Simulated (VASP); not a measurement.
**From an unnamed-code input to VASP: SiGe (strained database structure)**

Unnamed-code input

```yaml
crystal:
  lattice:
    - [4.0967811421, 0.0, 0.0]
    - [-2.048390571, 3.5479165428, 0.0]
    - [0.0, 0.0, 6.7666471922]
  atoms:
    - { symbol: Si, position: [0.6666666667, 0.3333333333, 0.8749084443] }
    - { symbol: Si, position: [0.3333333333, 0.6666666667, 0.3749084443] }
    - { symbol: Ge, position: [0.6666666667, 0.3333333333, 0.5000905557] }
    - { symbol: Ge, position: [0.3333333333, 0.6666666667, 9.05557e-05] }
kpoints:
  mp_grid: { grid: [12, 12, 4] }
  band_path:
    path:
      - [0.0, 0.0, 0.0]
      - [0.5, 0.0, 0.0]
      - [0.3333333333, 0.3333333333, 0.0]
      - [0.0, 0.0, 0.5]
      - [0.5, 0.0, 0.5]
      - [0.3333333333, 0.3333333333, 0.5]
    npoints: 1
hamiltonian:
  xc: pbe
scf:
  occupations: { method: fermi_dirac, width: 0.02 }
  n_extra_bands: 5
output:
  forces: true
  stress: true
  eigenvalues: true
```

Task: Translate this input to VASP.

Result: 

INCAR

```
NELM = 120
NSW = 0
PREC = Accurate
NBANDS = 26
SIGMA = 0.02
LASPH = .TRUE.
GGA = PE
LCHARG = .FALSE.
ISMEAR = -1
IBRION = -1
LREAL = .FALSE.
ISIF = 2
ENCUT = 520
EDIFF = 1E-7
LWAVE = .FALSE.
```

KPOINTS

```
KPOINTS created by Atomic Simulation Environment
0
Gamma
12 12 4
0 0 0
```

KPOINTS_OPT

```
special points
6
Reciprocal
0.0000000000 0.0000000000 0.0000000000 1
0.5000000000 0.0000000000 0.0000000000 1
0.3333333333 0.3333333333 0.0000000000 1
0.0000000000 0.0000000000 0.5000000000 1
0.5000000000 0.0000000000 0.5000000000 1
0.3333333333 0.3333333333 0.5000000000 1
```

POSCAR

```
Si Ge
 1.0000000000000000
     4.0967811420979068   -0.0000000000288675    0.0000000000000000
    -2.0483905710239534    3.5479165428162469    0.0000000000000000
     0.0000000000000000    0.0000000000000000    6.7666471921999998
 Si  Ge
   2   2
Cartesian
  2.0483905710572867  1.1826388475861707  5.9201967682659866
  0.0000000000166667  2.3652776952012085  2.5368731721659867
  2.0483905710572867  1.1826388475861707  3.3839363543618211
  0.0000000000166667  2.3652776952012085  0.0006127582618214
```

VASP ran with the recommended PBE PAW datasets (36 valence electrons in the cell). Other inputs would serve too.

```tsv
	unnamed code	VASP
gap between bands v and c	0.09 eV	0.10 eV
least direct gap	0.09 eV	0.10 eV
pressure	-6.5 GPa	-6.5 GPa
```

The two codes use different PAW datasets and cutoffs. VASP's cell holds 36 valence electrons and the unnamed code's 36. The unnamed code's stress includes a Pulay correction; VASP's doesn't.

Timing: the PBE single point behind this (4 atoms in its input) took 1.9 min of wall time on one MPI rank of Intel Xeon Platinum 8488C. The command was `mpirun -np 1 vasp_std`. The host was shared with other jobs, which can slow a run.
